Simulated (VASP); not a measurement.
# Rhodium: pressure against volume scale, fitted and tested on a withheld row

System: Rhodium, 1 Rh in the cell, space group Fm-3m. From the study “A VASP study of Rhodium (PBE): structure first, properties next”.

Method: PBE; plane waves and PAW (Rh_pv) (VASP 6.6.1). Settings shared by all rows: PAW datasets (Rh_pv), PAW release PBE 64, 12×12×12 k-mesh, ENCUT 400 eV, ISMEAR 1, SIGMA 0.2 eV. Spin-orbit coupling is left out; it would split some degenerate bands. All values are for a static lattice at zero temperature.

Results; the value marked ? is withheld:

```
volume scale  pressure (GPa)
        0.94           19.35
        0.96               ?
        0.98            5.75
           1            0.07
        1.02           -4.90
        1.04           -9.26
        1.06          -13.13
```

**Question.** Fit the rows given and predict the pressure at volume scale = 0.96.

**Law.** The bulk modulus is B = −dP/d ln V, and it changes with volume, so the pressure is fitted as a parabola in u = ln(V/1). In symbols, P = c0 + c1 u + c2 u², with pressure in GPa.

**Fit.** Least squares on 6 rows gives c0 = 0.091444, c1 = -267.364 and c2 = 705.505.

```
volume scale          u  computed      fit  computed − fit
        0.94  -0.061875     19.35   19.336           0.014
        0.98  -0.020203      5.75    5.781          -0.031
           1          0      0.07    0.091          -0.021
        1.02   0.019803     -4.90   -4.926           0.026
        1.04   0.039221     -9.26   -9.310           0.050
        1.06   0.058269    -13.13  -13.092          -0.038
```

At V = 1, where u = 0, the slope gives B = −dP/d ln V = 267 GPa. The fit crosses zero pressure at u = 3.4e-4, V = 1.

**Prediction.** At volume scale = 0.96, u = -0.040822, so the law predicts 12.181 GPa. The computed value is 12.12 GPa, 0.061 below the prediction (0.5 % of it). The row lies between fitted rows, so this is an interpolation. The miss is 1.9 times the rms residual of the fit, 0.032.

Measured cost of this study's runs, whether or not they are used above (VASP, SCF, PBE, Rh, 1 atom, k-mesh 12×12×12, cutoff 400 eV): 5 runs, 4.2 to 5 s each, on 2 MPI ranks of Intel Xeon Platinum 8259CL at 2.50GHz (Skylake/Cascade Lake), shared host.

[Lines on the potential files, build, host, timing and source positions are cut from VASP's logs without a mark.]

[Logs are printed without paths, hosts, clocks, repeated set-up lines and the standing remarks that a program may print on its own settings, such as how far it seeks lower states.]

[Hosts, paths, dates, database ids (printed as entryN), source tags and the programs' standing remarks are cut or masked in the printed files.]

[A measured line is paired with the nearest computed mode of its activity, which favours agreement.]

[In band tables of VASP the shares of atoms and orbitals are scaled to a sum of 1 inside the atoms' spheres.]
